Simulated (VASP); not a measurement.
Here is a VASP 6.6.1 calculation.

File INCAR:

```
PREC = Accurate
ENCUT = 520
EDIFF = 1E-6
ISMEAR = -1
SIGMA = 0.1
LREAL = F
LASPH = T
NELM = 150
ALGO = Normal
ISIF = 2
LWAVE = F
LCHARG = F
MAGMOM = 0 0 0 0 0 0 0 0 0 0 0 0 0 0 0
LORBIT = 11
LSORBIT = T
GGA_COMPAT = F
LORBMOM = T
LMAXMIX = 4
GGA = PE
NBANDS = 55
```

The input KPOINTS:

```
Automatic mesh
0
Gamma
  5 5 5
```

Contents of POSCAR:

```
K2NiO2
1.0
    0.0000000000      3.9238110000      0.0000000000
    3.9238110000      0.0000000000      0.0000000000
    1.9619050000      1.9619050000     -6.3721230000
K Ni O
2 1 2
Direct
    0.6574000000      0.6574000000      0.6852000000
    0.3426000000      0.3426000000      0.3148000000
    0.0000000000      0.0000000000      0.0000000000
    0.8686000000      0.8686000000      0.2628000000
    0.1314000000      0.1314000000      0.7372000000
```

Potentials or basis: VASP PAW PBE potentials, release 64 (K_sv, Ni, O).

Run with:

```console
$ cat potpaw_PBE.64/K_sv/POTCAR potpaw_PBE.64/Ni/POTCAR potpaw_PBE.64/O/POTCAR > POTCAR
$ mpirun -np 1 vasp_ncl > vasp.out
```

Problem. Estimate the net moment.

Solution. 0.00 μB per cell.

Problem. What does it give for the pressure?

Solution. 2.7 GPa.

Problem. What does it give for the largest force?

Solution. 0.830 eV/Å.

Stress tensor (GPa, compression positive):
```
1.26 0.00 0.00
0.00 1.26 0.00
0.00 0.00 5.52
```

Run time: the PBE single point with spin-orbit coupling behind this (5 atoms in its input) took 4.9 min of wall time on one MPI rank of Intel Xeon Platinum 8488C (Sapphire Rapids). The host was shared, so the time is rough.
